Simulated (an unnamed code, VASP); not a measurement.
**MgCdSeS in two plane-wave programs**

One calculation is typed for both programs; each brings its own data sets and cutoff. How far apart do they land? The cell is invented: As first built, before any earlier steps moved the atoms: it takes the ZnCdSeS structure with some of its atoms replaced by other elements, volume scaled by an estimate. It may not be a known or stable phase. The cell comes out of the VASP series on this material, whose earlier steps may have relaxed, scaled or displaced it; both programs get it as it stands.

Program: the unnamed code. Level of theory: plane waves, with VASP 6.6.1 beside it; relaxation of cell and atoms at PBE with D3(BJ). Results are calculated unless marked as measured.

### 1. The starting structure

The structure is trigonal, space group P3m1 (No. 156). Conventional cell: a = 4.148 Å, b = 4.148 Å, c = 6.785 Å, α = 90.00°, β = 90.00°, γ = 120.00°. Nearest to Cd lie 1 S at 2.53 Å and 3 Se at 2.61 Å. Nearest to Se lie 1 Mg at 2.56 Å and 3 Cd at 2.61 Å. S has 3 Mg at 2.48 Å and 1 Cd at 2.53 Å nearest. Mg has 3 S at 2.48 Å and 1 Se at 2.56 Å nearest. As first built, before any earlier steps moved the atoms: sites of the ZnCdSeS structure (space group 156) filled with other elements, volume scaled by an estimate. Farther neighbours and most contacts between anions are not listed.

### 2. The unnamed code: relaxation of cell and atoms, PBE with D3(BJ)

The unnamed code runs on its default PAW (the set named soft_2) files.

The relaxed volume is the usual yardstick between codes: its relative difference is about their pressure difference at one cell divided by the bulk modulus.

Contents of input.yaml:

```yaml
crystal:
  lattice:
    - [4.1479216053, -3.5e-09, 0.0]
    - [-2.0739613086, 3.5922056577, 0.0]
    - [0.0, 0.0, 6.7848596076]
  atoms:
    - { symbol: Cd, position: [0.0, 0.0, 0.5157736159] }
    - { symbol: Se, position: [0.33333333, 0.66666667, 0.3623898851] }
    - { symbol: S, position: [0.0, 0.0, 0.8889872389] }
    - { symbol: Mg, position: [0.33333333, 0.66666667, 0.9848492601] }
hamiltonian:
  xc: pbe
  pseudopotentials: { kind: paw }
  dispersion: d3bj
kpoints:
  mp_grid: { grid: [6, 6, 4] }
scf:
  occupations: { method: fermi_dirac, width: 0.05 }
relax:
  f_tol: 0.01
  max_steps: 60
  cell: { stress_tol: 0.05 }
output:
  forces: true
  stress: true
  write_density: true
  write_potential: true
  elf: true
  volumetric_format: npy
```

Launch:

```
$ dft run input.yaml --threads 4 --pin off --max-ram 9216MiB --backend cpu --events-out ev --progress --plain --runs-dir out
```

Numbers of over 12 decimals in the logs are rounded to 6 here.

What it wrote:

```text
Warning: the atoms were moved onto the symmetric positions of the space group found under crystal.symmetry.tolerance 1.0e-5 (fractional; no operation is sought that the atoms, as they stand in a round, miss by more than twice it, and no atom is moved by as much as it), and the run uses the moved positions. Before a round's move an operation carried an atom to 2.07e-8 Å from where it should land, the largest such dist [...]
Engine: dft, aarch64-unknown-linux-gnu
Pseudopotentials: kind: paw
Pseudopotential: Cd, paw, valence charge 20, recommended cutoff 420 eV (normal), Cd.paw
Pseudopotential: Se, paw, valence charge 16, recommended cutoff 420 eV (normal), Se.paw
Pseudopotential: S, paw, valence charge 6, recommended cutoff 420 eV (normal), S.paw
Pseudopotential: Mg, paw, valence charge 10, recommended cutoff 420 eV (normal), Mg.paw
Functional definition: PBE
  parameter kappa = 0.804
  parameter beta = 0.066725
  exchange = pbe_x(kappa = kappa, mu = beta*pi^2/3)
  correlation = pbe_c(beta = beta)
Crystal: 4 atoms, lattice volume = 101.096 Å³
Basis set: ecut = 420 eV, 1973 PW (Γ), exchange–correlation on 60×60×96 points (8 copies of the dense FFT grid, shifted against one another)
Bands: 32, of which v1, the nominal top of the filled ones, is band 26 counted from 1 (25 counted from 0)
Symmetry: 6 space group operations
Space group: P3m1 (ITA 156), of the structure as read, at distance tolerance 4.7e-5 Å
k-points: 24 of 144 (time reversal used)
Non-local potential: Cd, projectors of the file, l = 0: 3, l = 1: 2, l = 2: 2, l = 3: 1
Non-local potential: Se, projectors of the file, l = 0: 2, l = 1: 2, l = 2: 3, l = 3: 1
Non-local potential: S, projectors of the file, l = 0: 2, l = 1: 2, l = 2: 2
Non-local potential: Mg, projectors of the file, l = 0: 3, l = 1: 2, l = 2: 1
PAW form: soft (Blöchl's): semilocal exchange-correlation on the pseudo side does not see the compensation charge
PAW one-centre angular grid: Cd, 590 points (default); XC on 64 Gauss nodes
PAW one-centre angular grid: Se, 590 points (default); XC on 64 Gauss nodes
PAW one-centre angular grid: S, 110 points (default); XC on 64 Gauss nodes
PAW one-centre angular grid: Mg, 110 points (default); XC on 64 Gauss nodes
Initial density: superposition of atomic densities (neutral atoms: chi_scale 0, normalization atom), corrected by the library's trained network
Initial wavefunctions: pseudopotential atomic-orbital guess
Functional: x = pbe(κ = 0.804, μ = 0.219515), c = pbe(β = 0.066725)
SCF iter   1: F=—  HF=-16554.509543 eV  |F-HF|=—  |Δ(HF+E_count)|=         —  Δρ=8.10e-4  dr2=1.92e-3  ethr=1.77e-3  ⟨swp⟩=6.3  Hψ=3129  notcnv=0
preconditioner: auto → Resta (q_TF=auto, 2.442 Å⁻¹)  ε∞=3.8  [insulator: Δε(μ)=1.432 eV  Ē_g=11.182 eV  σ=0.050 eV  W_gap=1.00  n_scr=22 (ndim 8)  ℏωp=18.8 eV  f_vac=0.121  D(μ)=0.00/eV (n_scr^D=0)  ε∞_Penn≈3.8]
SCF iter   2: F=—  HF=-16554.510237 eV  |F-HF|=—  |Δ(HF+E_count)|=   6.94e-4  Δρ=4.43e-4  dr2=5.27e-4  ethr=3.69e-6  ⟨swp⟩=2.0  Hψ=1293  notcnv=0
SCF iter   3: F=—  HF=-16554.510196 eV  |F-HF|=—  |Δ(HF+E_count)|=   4.12e-5  Δρ=2.03e-4  dr2=6.56e-5  ethr=1.01e-6  ⟨swp⟩=2.4  Hψ=1108  notcnv=0
SCF iter   4: F=—  HF=-16554.510174 eV  |F-HF|=—  |Δ(HF+E_count)|=   2.22e-5  Δρ=7.97e-5  dr2=1.29e-5  ethr=1.26e-7  ⟨swp⟩=2.0  Hψ=1175  notcnv=0
SCF iter   5: F=—  HF=-16554.510178 eV  |F-HF|=—  |Δ(HF+E_count)|=   4.14e-6  Δρ=2.74e-5  dr2=1.51e-6  ethr=2.48e-8  ⟨swp⟩=2.4  Hψ=1177  notcnv=0
SCF iter   6: F=—  HF=-16554.510178 eV  |F-HF|=—  |Δ(HF+E_count)|=   1.57e-7  Δρ=1.00e-5  dr2=1.49e-7  ethr=2.91e-9  ⟨swp⟩=2.0  Hψ=1235  notcnv=0
SCF iter   7: F=-16554.510179 eV  HF=-16554.510178 eV  |F-HF|=2.93e-8  |Δ(HF+E_count)|=   1.72e-7  Δρ=5.02e-6  dr2=2.72e-8  ethr=1.92e-10  ⟨swp⟩=8.0  Hψ=4922  notcnv=0
SCF 1 converged in 7 iterations: F = -16554.510179 eV  dr2 = 2.72e-8
  greatest PAW one-centre occupation: 1.000 electrons in one spin orbital (limit 2), on the Cd atom at site 0 (counted from 0), in its partial waves of l = 0
relax step   1: F+E_penalty+E_count = -16554.51017850 eV  Δ(F+E_penalty+E_count) = +0.000e0 eV  max|allowed force component| = 5.243e-2 eV/Å  Δτ_max = 0.0000 Å  P = +0.085 GPa  Ω = 101.096 Å³  (7 SCF iters, dr2 threshold 1.00e-7 eV, accepted)
[...]
relax step   2: F+E_penalty+E_count = -16554.51043831 eV  Δ(F+E_penalty+E_count) = -2.598e-4 eV  max|allowed force component| = 1.666e-2 eV/Å  Δτ_max = 0.0062 Å  P = +0.027 GPa  Ω = 101.245 Å³  energy of the carried Pulay correction = -1.958e-5 eV  (4 SCF iters, dr2 threshold 1.72e-7 eV, accepted)
[...]
relax step   3: F+E_penalty+E_count = -16554.51046884 eV  Δ(F+E_penalty+E_count) = -3.053e-5 eV  max|allowed force component| = 3.804e-3 eV/Å  Δτ_max = 0.0027 Å  P = -0.012 GPa  Ω = 101.306 Å³  energy of the carried Pulay correction = -2.754e-5 eV  (5 SCF iters, dr2 threshold 1.73e-8 eV, accepted)
[...]
relax step   4: F+E_penalty+E_count = -16554.51049946 eV  Δ(F+E_penalty+E_count) = -3.062e-5 eV  max|allowed force component| = 3.802e-3 eV/Å  Δτ_max = 0.0000 Å  P = -0.012 GPa  Ω = 101.306 Å³  stress off target by 1.23e-2 GPa  SCF on the basis re-selected at this cell (its energy is not comparable with the rows above)  (6 SCF iters)
basis re-selected at this cell: Δ(F+E_penalty+E_count) = -3.062e-5 eV, ΔP = -0.000 GPa vs the last step (what re-selecting the basis moved, of the pressure what is left beyond the Pulay correction that the steps carried, after the strain that the cell walked since its last selection, with what the two solves' SCF thresholds leave and, on support functions, any second-order correction that the steps lacked; it is no m [...]
SCF converged after 6 iterations
Free energy (F): -16554.510499 eV
Harris-Foulkes:  -16554.510499 eV  (|F-HF|=7.28e-12)
Internal energy: -16554.510499 eV  (E = F + TS)
E sigma→0 (E₀):  -16554.510499 eV
Entropy (-TS):   -0.000000 eV (-0.000 meV/atom)
Fermi energy:    6.860505 eV
--- Per-component energies (eV) ---
  E_band       = -1278.009085
  E_kinetic    = 808.113154
  E_local      = -9028.084018  (includes V_loc(G=0)·N_el)
  E_nonlocal   = -439.040099
  E_hartree    = 4090.503536
  E_xc         = -408.315655
  E_vxc        = -446.288802  (∫ρ·V_xc dr)
  E_paw        = -6887.178921  (= ΣΔE_a)
  E_vpaw       = -353.715899  (= ΣTr[D̂ρ^β])
  E_aug_tail   = -0.000571  (compensation charges beyond the density's cutoff)
  E_ewald      = -4689.328273
  E_disp       = -1.179653  (pairwise vdW)
  E_smearing   = -0.000000  (= −TS)
  E_closure    = -0.000000  (closes the sum)
  Σ components = -16554.510499   (vs F -16554.510499, Δ=0.00e0)
--- Forces (eV/Å), atoms counted from 1 ---
  atom   1  Cd    -0.00000000     0.00000000    -0.00380234
  atom   2  Se     0.00000000    -0.00000000     0.00183208
  atom   3  S     -0.00000000     0.00000000     0.00118836
  atom   4  Mg     0.00000000    -0.00000000     0.00078148
  max |Σ_I F_I| component: 4.29e-7 eV/Å
--- Stress (GPa, compression-positive) ---
       -0.012260       0.000000       0.000000
        0.000000      -0.012260      -0.000000
        0.000000      -0.000000      -0.012162
  P = ⅓ Tr σ = -0.0122 GPa (-0.122 kbar)
--- Band table (eV; the first three rows and the last of 24) ---
  k-point 0: bands = [... 22 lower, 4.4588, 5.5475, 6.0906, 6.0906, 7.5575, 9.2496, 12.3189, 12.3189, ... 2 higher]
  k-point 1: bands = [... 22 lower, 4.4870, 4.7116, 6.0508, 6.0508, 8.3462, 9.3544, 12.1039, 12.3238, ... 2 higher]
  k-point 2: bands = [... 22 lower, 4.5167, 4.5167, 6.0095, 6.0095, 9.0085, 9.4885, 11.7269, 12.3895, ... 2 higher]
  k-point 23: bands = [... 22 lower, 3.1246, 3.7589, 4.7203, 4.7965, 9.8264, 10.5960, 11.1620, 12.1214, ... 2 higher]
--- Relaxed structure (3 steps of the walk, 3 accepted, 1 SCFs on fresh bases) ---
  F+E_penalty+E_count = -16554.51049946 eV   max|allowed force component| = 3.802e-3 eV/Å   (the final SCF, on the basis selected at the relaxed cell)
  cell:  # Å, volume = 101.3060 Å³
    - [4.153933, 2.907811443245421e-7, 0]
    - [-2.076967, 3.597411, 0]
    - [1.3728973670570973e-19, 0, 6.779311]
  atoms:
    - { symbol: Cd, position: [-1.8517978032884364e-17, 1.8517978032884355e-17, 0.515366] }
    - { symbol: Se, position: [0.333333, 0.666667, 0.363361] }
    - { symbol: S, position: [-1.84952736998071e-17, 1.8495273699807103e-17, 0.889229] }
    - { symbol: Mg, position: [0.333333, 0.666667, 0.984044] }
```

Run time: 6.9 s. Hardware: 4 threads of Arm Neoverse V2, shared host; peak memory 0.44 GiB; 24 s of CPU time.

### 3. VASP: relaxation of cell and atoms, PBE with D3(BJ)

The same cell, functional, mesh and smearing now go to VASP, with its own data sets and cutoff.

Lines of VASP's logs that name or quote its potential files are left out.

Contents of INCAR:

```
SYSTEM = MgCdSeS
PREC = Accurate
ENCUT = 400
EDIFF = 1E-06
NELM = 100
ISMEAR = -1
SIGMA = 0.05
LREAL = .FALSE.
ALGO = Normal
GGA = PE
IVDW = 12
NBANDS = 19
LORBIT = 11
LWAVE = .FALSE.
LCHARG = .FALSE.
KPAR = 2
IBRION = 2
NSW = 60
ISIF = 3
EDIFFG = -0.01
```

Contents of POSCAR:

```
MgCdSeS
1.0
    4.1479216053     -0.0000000035      0.0000000000
   -2.0739613086      3.5922056577      0.0000000000
    0.0000000000      0.0000000000      6.7848596076
Cd Se S Mg
1 1 1 1
Direct
    0.0000000000      0.0000000000      0.5157736159
    0.3333333300      0.6666666700      0.3623898851
    0.0000000000      0.0000000000      0.8889872389
    0.3333333300      0.6666666700      0.9848492601
```

Contents of KPOINTS:

```
Automatic mesh
0
Gamma
6 6 4
0 0 0
```

The projector-augmented-wave data sets are Cd, Se, S and Mg (PBE family, release 64).

Launch:

```
$ mpirun -np 2 vasp_std
```

What it wrote:

```text
[banner, memory and clock lines left out]
running    2 mpi-ranks, on    1 nodes
 distrk:  each k-point on    1 cores,    2 groups
 distr:  one band on    1 cores,    1 groups

 POSCAR found type information on POSCAR CdSeS Mg
 POSCAR found :  4 types and       4 ions
 LDA part: xc-table for (Slater+PW92), standard interpolation
 POSCAR, INCAR and KPOINTS ok, starting setup
 FFT: planning ... GRIDC
 FFT: planning ... GRID_SOFT
 FFT: planning ... GRID
 WAVECAR not read
 entering main loop
       N       E                     dE             d eps       ncg     rms          rms(c)
DAV:   1     0.119221112962E+03    0.11922E+03   -0.98406E+03   912   0.949E+02
DAV:   2    -0.754478219356E+01   -0.12677E+03   -0.12342E+03  1067   0.237E+02
DAV:   3    -0.146643784998E+02   -0.71196E+01   -0.70990E+01  1123   0.558E+01
DAV:   4    -0.147219582857E+02   -0.57580E-01   -0.57559E-01  1154   0.516E+00
DAV:   5    -0.147226250555E+02   -0.66677E-03   -0.66674E-03  1120   0.544E-01    0.786E+00
DAV:   6    -0.137995572457E+02    0.92307E+00   -0.20839E+00  1021   0.128E+01    0.633E+00
DAV:   7    -0.137615557747E+02    0.38001E-01   -0.70843E-01  1093   0.460E+00    0.324E+00
DAV:   8    -0.137668040871E+02   -0.52483E-02   -0.61067E-02   990   0.263E+00    0.539E-01
DAV:   9    -0.137671198729E+02   -0.31579E-03   -0.10880E-02  1094   0.122E+00    0.117E-01
DAV:  10    -0.137675801027E+02   -0.46023E-03   -0.10463E-03  1000   0.308E-01    0.887E-02
DAV:  11    -0.137678096099E+02   -0.22951E-03   -0.24682E-04  1036   0.945E-02    0.318E-02
DAV:  12    -0.137678682259E+02   -0.58616E-04   -0.84166E-05  1030   0.569E-02    0.964E-03
DAV:  13    -0.137678728757E+02   -0.46498E-05   -0.98165E-06  1114   0.254E-02    0.569E-03
DAV:  14    -0.137678731348E+02   -0.25912E-06   -0.92847E-07   872   0.914E-03
   1 F= -.14950093E+02 E0= -.14950093E+02  d E =-.149501E+02
[...]
2 F= -.14950194E+02 E0= -.14950194E+02  d E =-.100789E-03
[...]
3 F= -.14950201E+02 E0= -.14950201E+02  d E =-.107727E-03
 curvature:  -0.67 expect dE=-0.384E-04 dE for cont linesearch -0.108E-08
 trial: gam= 0.35039 g(F)=  0.192E-04 g(S)=  0.377E-04 ort = 0.506E-06 (trialstep = 0.107E+01)
 search vector abs. value=  0.769E-04
 bond charge predicted
       N       E                     dE             d eps       ncg     rms          rms(c)
DAV:   1    -0.137682446520E+02    0.71074E-04   -0.45586E-03   912   0.440E-01    0.377E-02
DAV:   2    -0.137682239568E+02    0.20695E-04   -0.14496E-04  1121   0.934E-02    0.182E-02
DAV:   3    -0.137682138018E+02    0.10155E-04   -0.13922E-05  1082   0.288E-02    0.948E-03
DAV:   4    -0.137682122903E+02    0.15115E-05   -0.36690E-06  1025   0.146E-02    0.317E-03
DAV:   5    -0.137682122653E+02    0.24955E-07   -0.31981E-07   471   0.487E-03
   4 F= -.14950253E+02 E0= -.14950253E+02  d E =-.516729E-04
 trial-energy change:   -0.000052  1 .order   -0.000051   -0.000061   -0.000042
 step:   3.3892(harm=  3.3892)  dis= 0.00351  next Energy=   -14.950298 (dE=-0.966E-04)
 reached required accuracy - stopping structural energy minimisation
```

[end of part 1 of 2]

[Lines on the potential files, build, host, timing and source positions are cut from VASP's logs without a mark.]

[Logs are printed without paths, hosts, clocks, repeated set-up lines and the standing remarks that a program may print on its own settings, such as how far it seeks lower states.]

[Hosts, paths, dates, database ids (printed as entryN), source tags and the programs' standing remarks are cut or masked in the printed files.]
